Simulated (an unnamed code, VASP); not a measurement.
# Te2Mo in two plane-wave programs, part 3 of 3

One calculation is typed for both programs; each brings its own data sets. How far apart do they land? The cell is taken from a series of runs on this material, whose earlier steps may have relaxed, scaled, displaced or heated it; both programs get it as it stands.

VASP 6.6.1 and the unnamed code.

So far: The starting structure; VASP: zone-centre phonons, LDA.

In doubt: the program warns that the response may not be converged on this k-mesh, which bears on the force constants and all frequencies.

### 3. The unnamed code: zone-centre phonons, LDA

Level of this step: the unnamed code beside VASP: Kohn-Sham DFT, plane waves, LDA (unnamed code).

The unnamed code runs on its PAW soft_1 files.

The same cell, functional (in two slightly different forms) and mesh now go to the unnamed code, which takes its cutoff from its data sets.

Contents of input.yaml:

```yaml
crystal:
  lattice:
    - [3.4441651107, 0.0, 0.0]
    - [-1.7220825554, 2.9827344807, 0.0]
    - [0.0, 0.0, 13.4489127862]
  atoms:
    - { symbol: Mo, position: [0.3333333333, 0.6666666667, 0.25] }
    - { symbol: Mo, position: [0.6666666667, 0.3333333333, 0.75] }
    - { symbol: Te, position: [0.3333333333, 0.6666666667, 0.6161243848] }
    - { symbol: Te, position: [0.6666666667, 0.3333333333, 0.1161243848] }
    - { symbol: Te, position: [0.3333333333, 0.6666666667, 0.8838756152] }
    - { symbol: Te, position: [0.6666666667, 0.3333333333, 0.3838756152] }
kpoints:
  mp_grid: { grid: [9, 9, 2] }
hamiltonian:
  xc: lda
  pseudopotentials: { kind: paw, paw: { folder: soft_1 }, xc_functional: pbe }
scf:
  occupations: { method: fixed }
output:
  eigenvalues: true
phonons:
  method: dfpt
  dielectric: true
  rigid_motions: translations
```

Command:

```
$ dft run input.yaml --threads 8 --pin off --max-ram 16384MiB --backend cpu --events-out ev --progress --plain --runs-dir out
```

Numbers of over 12 decimals in the logs are rounded to 6 here.

Log:

```text
Engine: dft, aarch64-unknown-linux-gnu
Pseudopotentials: kind: paw
Pseudopotential: Mo, paw, valence charge 14, recommended cutoff 420 eV (normal), soft_1/Mo.paw
Pseudopotential: Te, paw, valence charge 16, recommended cutoff 420 eV (normal), soft_1/Te.paw
Functional definition: SPW92
  exchange = slater_x
  correlation = pw_c
Crystal: 6 atoms, lattice volume = 138.161 Å³
Basis set: ecut = 420 eV, 2685 PW (Γ), exchange–correlation on 48×48×180 points (8 copies of the dense FFT grid, shifted against one another)
Bands: 56, of which v1, the nominal top of the filled ones, is band 46 counted from 1 (45 counted from 0)
Symmetry: 24 space group operations
k-points: 50 of 162 (irreducible under 2 space group operations, time reversal used)
Non-local potential: Mo, projectors of the file, l = 0: 3, l = 1: 2, l = 2: 2, l = 3: 1
Non-local potential: Te, projectors of the file, l = 0: 2, l = 1: 2, l = 2: 2, l = 3: 1
PAW form: soft (Blöchl's): semilocal exchange-correlation on the pseudo side does not see the compensation charge
PAW frozen core: Mo, regenerated for the run's functional, and the local potential with it (the file was generated under x = pbe(κ = 0.804, μ = 0.219515), c = pbe(β = 0.066725))
PAW frozen core: Te, regenerated for the run's functional, and the local potential with it (the file was generated under x = pbe(κ = 0.804, μ = 0.219515), c = pbe(β = 0.066725))
PAW one-centre angular grid: Mo, 590 points (default); XC on 64 Gauss nodes
PAW one-centre angular grid: Te, 590 points (default); XC on 64 Gauss nodes
Initial density: superposition of atomic densities (chi_scale 0.1, normalization cell, long waves kept (reshape's long-wave potential 0.01 eV rms))
Initial wavefunctions: pseudopotential atomic-orbital guess
Functional: x = slater, c = lda
SCF iter   1: F=—  HF=-36998.157693 eV  |F-HF|=—  |Δ(HF+E_count)|=         —  Δρ=5.59e-2  dr2=5.89e0  ethr=3.10e-3  ⟨swp⟩=4.9  Hψ=9154  notcnv=0  defer=345
preconditioner: auto → Resta (q_TF=auto, 2.550 Å⁻¹)  ε∞=6.4  [insulator: Δε(μ)=0.591 eV  Ē_g=8.138 eV  n_scr=52 (ndim 8)  ℏωp=19.0 eV  f_vac=0.000  ε∞_Penn≈6.4]
SCF iter   2: F=—  HF=-36996.950039 eV  |F-HF|=—  |Δ(HF+E_count)|=    1.21e0  Δρ=2.07e-2  dr2=2.11e0  ethr=3.10e-3  ⟨swp⟩=3.0  Hψ=4924  notcnv=0  defer=357
SCF iter   3: F=—  HF=-36996.681880 eV  |F-HF|=—  |Δ(HF+E_count)|=   2.68e-1  Δρ=1.37e-2  dr2=3.63e-1  ethr=2.30e-3  ⟨swp⟩=2.0  Hψ=3025  notcnv=0  defer=356
SCF iter   4: F=—  HF=-36996.576868 eV  |F-HF|=—  |Δ(HF+E_count)|=   1.05e-1  Δρ=2.39e-3  dr2=1.23e-2  ethr=3.94e-4  ⟨swp⟩=2.1  Hψ=3729  notcnv=0  defer=386
SCF iter   5: F=—  HF=-36996.574445 eV  |F-HF|=—  |Δ(HF+E_count)|=   2.42e-3  Δρ=6.09e-4  dr2=8.54e-4  ethr=1.34e-5  ⟨swp⟩=2.2  Hψ=3550  notcnv=0  defer=397
SCF iter   6: F=—  HF=-36996.574346 eV  |F-HF|=—  |Δ(HF+E_count)|=   9.94e-5  Δρ=1.56e-4  dr2=6.32e-5  ethr=9.28e-7  ⟨swp⟩=2.0  Hψ=3554  notcnv=0  defer=397
SCF iter   7: F=—  HF=-36996.574346 eV  |F-HF|=—  |Δ(HF+E_count)|=   3.63e-7  Δρ=4.16e-5  dr2=2.68e-6  ethr=6.87e-8  ⟨swp⟩=2.8  Hψ=4946  notcnv=0  defer=276
SCF iter   8: F=—  HF=-36996.574344 eV  |F-HF|=—  |Δ(HF+E_count)|=   2.64e-6  Δρ=1.16e-5  dr2=1.98e-7  ethr=2.91e-9  ⟨swp⟩=2.9  Hψ=4918  notcnv=0  defer=134
SCF iter   9: F=—  HF=-36996.574344 eV  |F-HF|=—  |Δ(HF+E_count)|=   1.83e-9  Δρ=3.27e-6  dr2=1.01e-8  ethr=2.15e-10  ⟨swp⟩=2.0  Hψ=4571  notcnv=0  defer=134
SCF iter  10: F=—  HF=-36996.574344 eV  |F-HF|=—  |Δ(HF+E_count)|=  7.49e-10  Δρ=6.97e-7  dr2=7.72e-10  ethr=1.09e-11  ⟨swp⟩=2.0  Hψ=4853  notcnv=0  defer=134
SCF iter  11: F=-36996.574344 eV  HF=-36996.574344 eV  |F-HF|=0.00e0  |Δ(HF+E_count)|=    0.00e0  Δρ=1.34e-7  dr2=2.50e-11  ethr=1.00e-12  ⟨swp⟩=15.1  Hψ=18011  notcnv=0
SCF 1 converged in 11 iterations: F = -36996.574344 eV  dr2 = 2.50e-11
  greatest PAW one-centre occupation: 0.999 electrons in one spin orbital (limit 2), on the Te atom at site 4 (counted from 0), in its partial waves of l = 2
NSCF: frozen V_eff on 17 k-points
DFPT response loops at Γ: preconditioner auto → Resta (q_TF=auto, 2.550 Å⁻¹)  ε∞=10.4 (no band partly filled); β = 1.00, the filter's whole step (`scf.mixing.beta` (0.50) is not read by the response loops at its default; to damp them type it under 1.00, their step now; it binds the ground state too); Broyden in place of MSR1
── the response to a field inside a basis, on 12×12×4 k-points: an SCF that follows is theirs, and a resumed run solves both again ──
Bands: 47, of which v1, the nominal top of the filled ones, is band 46 counted from 1 (45 counted from 0)
k-points: 84 of 576 (irreducible under 8 space group operations)
Initial density: handed on by an earlier stage of this run
Initial wavefunctions: pseudopotential atomic-orbital guess (no wavefunctions were taken with the density)
Eigensolver: Dense (84 Hₖ)
SCF iter   1: F=—  HF=-36996.212466 eV  |F-HF|=—  |Δ(HF+E_count)|=         —  Δρ=3.96e-4  dr2=1.29e-4  ethr=1.00e-1
preconditioner: auto → Resta (q_TF=auto, 2.550 Å⁻¹)  ε∞=11.0  [insulator: Δε(μ)=0.517 eV  Ē_g=6.001 eV  n_scr=52 (ndim 8)  ℏωp=19.0 eV  f_vac=0.005  ε∞_Penn≈11.0]
SCF iter   2: F=—  HF=-36996.212451 eV  |F-HF|=—  |Δ(HF+E_count)|=   1.53e-5  Δρ=2.30e-4  dr2=5.52e-5  ethr=1.41e-7
SCF iter   3: F=—  HF=-36996.212445 eV  |F-HF|=—  |Δ(HF+E_count)|=   5.95e-6  Δρ=5.53e-5  dr2=5.61e-6  ethr=6.00e-8
SCF iter   4: F=—  HF=-36996.212443 eV  |F-HF|=—  |Δ(HF+E_count)|=   1.09e-6  Δρ=2.99e-5  dr2=3.97e-6  ethr=6.10e-9
SCF iter   5: F=-36996.212443 eV  HF=-36996.212443 eV  |F-HF|=1.79e-9  |Δ(HF+E_count)|=   4.31e-7  Δρ=7.37e-6  dr2=7.78e-8  ethr=4.31e-9
SCF 1 converged in 5 iterations: F = -36996.212443 eV  dr2 = 7.78e-8
  greatest PAW one-centre occupation: 0.999 electrons in one spin orbital (limit 2), on the Te atom at site 5 (counted from 0), in its partial waves of l = 2
DFPT response loops at Γ: preconditioner auto → Resta (q_TF=auto, 2.550 Å⁻¹)  ε∞=10.8 (no band partly filled); β = 1.00, the filter's whole step (`scf.mixing.beta` (0.50) is not read by the response loops at its default; to damp them type it under 1.00, their step now; it binds the ground state too); Broyden in place of MSR1
WARN: field response: ε∞ stands inside a basis, on 12×12×4 points; the force constants stand on the 9×9×2 k-mesh, whose period is 11.37 times the interband length at k = (0.1111, 0.2222, 0.0000), direct gap 1.471 eV, under 14: take them and everything formed from them as unconverged, and compare with a denser kpoints.mp_grid
SCF converged after 11 iterations
Free energy (F): -36996.574344 eV
Harris-Foulkes:  -36996.574344 eV  (|F-HF|=0.00e0)
Internal energy: -36996.574344 eV  (E = F + TS)
E sigma→0 (E₀):  -36996.574344 eV
Fermi energy:    13.730633 eV
--- Per-component energies (eV) ---
  E_band       = -1040.716343
  E_kinetic    = 1549.591662
  E_local      = -8101.214793  (includes V_loc(G=0)·N_el)
  E_nonlocal   = 598.601828
  E_hartree    = 3847.052868
  E_xc         = -842.795615
  E_vxc        = -854.778020  (∫ρ·V_xc dr)
  E_paw        = -24279.628259  (= ΣΔE_a)
  E_vpaw       = -1927.023278  (= ΣTr[D̂ρ^β])
  E_aug_tail   = 0.000393  (compensation charges beyond the density's cutoff)
  E_ewald      = -9771.842628
  E_core_change = 3.660200  (= ΣΔE_core)
  E_smearing   = -0.000000  (= −TS)
  E_closure    = 0.000000  (closes the sum)
  Σ components = -36996.574344   (vs F -36996.574344, Δ=0.00e0)
--- Band table (eV; the first three rows and the last of 50) ---
  k-point 0: bands = [... 42 lower, 12.6274, 12.6274, 13.5907, 13.6896, 16.6575, 16.6575, 16.8633, 16.8633, ... 6 higher]
  k-point 1: bands = [... 42 lower, 12.6000, 12.6000, 13.6632, 13.6632, 16.7010, 16.7010, 16.7010, 16.7010, ... 6 higher]
  k-point 2: bands = [... 42 lower, 12.4004, 12.5577, 13.4610, 13.7306, 16.1170, 16.1243, 16.2299, 16.3166, ... 6 higher]
  k-point 49: bands = [... 42 lower, 12.0446, 12.0446, 12.9816, 12.9816, 14.6815, 14.6815, 15.3473, 15.3473, ... 6 higher]
--- Phonons (Γ-DFPT): 4 representative perturbations + reference, on 50 of 162 k-points (Σ response iterations 13) ---
  k mesh reduced under 2 symmetry operations, with k and −k counted as one. Each operation leaves every solved perturbation unchanged. A smaller set is not considered because the run solves the response to a homogeneous field
  ASR residual: 6.182e-5 → 0.000e0 eV/Å²; symmetrization residual: 2.093e-5 eV/Å²
  ASR residual per site (eV/Å²): 6.18e-5 6.18e-5 5.84e-5 5.84e-5 5.84e-5 5.84e-5
  Γ frequencies (cm⁻¹): 0.00 0.00 0.00 35.01 35.01 51.84 120.34 120.34 123.73 123.73 175.97 182.88 242.03 242.03 242.13 242.13 292.30 299.97
  ε∞ (high-frequency dielectric tensor):
       20.702969    -0.000000     0.000000
       -0.000000    20.702969     0.000000
        0.000000     0.000000    14.117977
  ε⁰ (static dielectric tensor: ions relaxed, cell fixed):
       22.610671    -0.000000     0.000000
       -0.000000    22.610671     0.000000
        0.000000     0.000000    14.635406
  ε⁰ − ε∞ (ionic part):
        1.907702     0.000000     0.000000
        0.000000     1.907702     0.000000
        0.000000     0.000000     0.517430
  softest optical mode at Γ: 35.01 cm⁻¹; the repairs (sum rule, projections) moved no ω² at Γ by more than (1.11 cm⁻¹)²
  Born effective charges Z* (e; rows j = field, columns β = displacement):
    site 0:
        -3.30751    0.00000   -0.00000
         0.00000   -3.30751    0.00000
         0.00000    0.00000   -2.08036
    site 1:
        -3.30751    0.00000   -0.00000
         0.00000   -3.30751    0.00000
         0.00000    0.00000   -2.08036
    site 2:
         1.65376   -0.00000    0.00000
        -0.00000    1.65376   -0.00000
        -0.00000   -0.00000    1.04018
    site 3:
         1.65376   -0.00000    0.00000
        -0.00000    1.65376    0.00000
         0.00000    0.00000    1.04018
    site 4:
         1.65376   -0.00000   -0.00000
        -0.00000    1.65376    0.00000
         0.00000   -0.00000    1.04018
    site 5:
[...]
Z* charge neutrality: 1.025e-2 e pre-enforcement
  solved inside a basis spanned on kpoints, on 12×12×4 k-points, its susceptibility summed on 14×14×4: ε∞ is read to err by 9.6e-2, Z* by 3.5e-2 e (field_mesh: kpoints solves on kpoints); Z* is corrected for what the basis lacks
  optical modes at Γ without the LO–TO term, one row a degenerate level:
      ω (cm⁻¹)  modes    IR ((D/Å)²/amu)
[...]
optical modes at Γ + LO–TO along q̂ = [1.0000, 0.0000, 0.0000]:
      ω (cm⁻¹)  modes    IR ((D/Å)²/amu)
[...]
optical modes at Γ + LO–TO along q̂ = [0.0000, 1.0000, 0.0000]:
      ω (cm⁻¹)  modes    IR ((D/Å)²/amu)
[...]
optical modes at Γ + LO–TO along q̂ = [0.0000, 0.0000, 1.0000]:
      ω (cm⁻¹)  modes    IR ((D/Å)²/amu)
[...]
120.34      2             0.0000
        123.73      2             0.0000
        175.97      1             0.0000
        182.88      1             0.0000
        242.03      2            14.4775
        242.13      2             0.0000
        297.61      1             2.8638
        299.97      1             0.0000
```

Run time: 2.3 min. Hardware: 8 threads of Arm Neoverse N1, shared host; peak memory 1.9 GiB.

### 4. Side by side

Known differences besides the potentials themselves: the two LDA forms differ slightly; fixed occupations in the unnamed code, narrow Gaussian smearing in VASP; VASP's response is taken on the typed mesh, the unnamed code refines its own for the field response alone; the data sets hold 92 valence electrons in the unnamed code (on its PAW soft_1 files) and 52 in VASP; the cutoff is 420 eV in the unnamed code and 500 eV in VASP; VASP's log shows a relativistic correction to its local exchange, the unnamed code's none. Total energies have different zeros and are not compared.

The two programs side by side:

| quantity | unnamed code | VASP | difference |
| --- | --- | --- | --- |
| ε∞ xx | 20.70 | 20.82 | -0.54 % |
| ε∞ yy | 20.70 | 20.82 | -0.54 % |
| ε∞ zz | 14.12 | 14.83 | -4.79 % |
| Born charge of Mo1 (mean of the diagonal) (e) | -2.90 | -2.92 | +0.02 |
| Born charge of Te3 (mean of the diagonal) (e) | 1.45 | 1.46 | -0.01 |
| optical mode 1 to 2 (cm⁻¹) | 35.0 | 35.2 | -0.2 |
| optical mode 3 (cm⁻¹) | 51.8 | 50.9 | +1.75 % |
| optical mode 4 to 5 (cm⁻¹) | 120.3 | 120.5 | -0.14 % |
| optical mode 6 to 7 (cm⁻¹) | 123.7 | 124.2 | -0.40 % |
| optical mode 8 (cm⁻¹) | 176.0 | 176.9 | -0.55 % |
| optical mode 9 (cm⁻¹) | 182.9 | 183.8 | -0.51 % |
| optical mode 10 to 13 (cm⁻¹) | 242.0 | 242.3 | -0.11 % |
| optical mode 14 (cm⁻¹) | 292.3 | 293.5 | -0.40 % |
| optical mode 15 (cm⁻¹) | 300.0 | 301.8 | -0.61 % |

Modes are paired by rising frequency, not by their patterns, so a pair may set unlike modes beside each other; they are those without the splitting of longitudinal modes.

### 5. Summary of results

| Quantity | Value |
| --- | --- |
| r.m.s. difference of the optical zone-centre modes, each program's sorted by frequency (zone-centre phonons, LDA) | 0.74 cm⁻¹ |
| difference in ε∞ zz (zone-centre phonons, LDA) | -4.8 % |

In words: The r.m.s. difference of the optical zone-centre modes, each program's sorted by frequency is 0.74 cm⁻¹ (zone-centre phonons, LDA). The data sets hold unlike numbers of valence electrons (92 in the unnamed code and 52 in VASP), so part of the differences may come from the potentials. Among the rows given in per cent, the largest difference of the zone-centre phonons, LDA pair is in ε∞ zz, -4.8 %. Such differences can come from data sets, numerical settings and the points named under the comparisons, not from the functional's error against experiment.

[Lines on the potential files, build, host, timing and source positions are cut from VASP's logs without a mark.]

[Logs are printed without paths, hosts, clocks, repeated set-up lines and the standing remarks that a program may print on its own settings, such as how far it seeks lower states.]

[Hosts, paths, dates, database ids (printed as entryN), source tags and the programs' standing remarks are cut or masked in the printed files.]

[VASP runs that did not converge can be left out without a line of their own.]
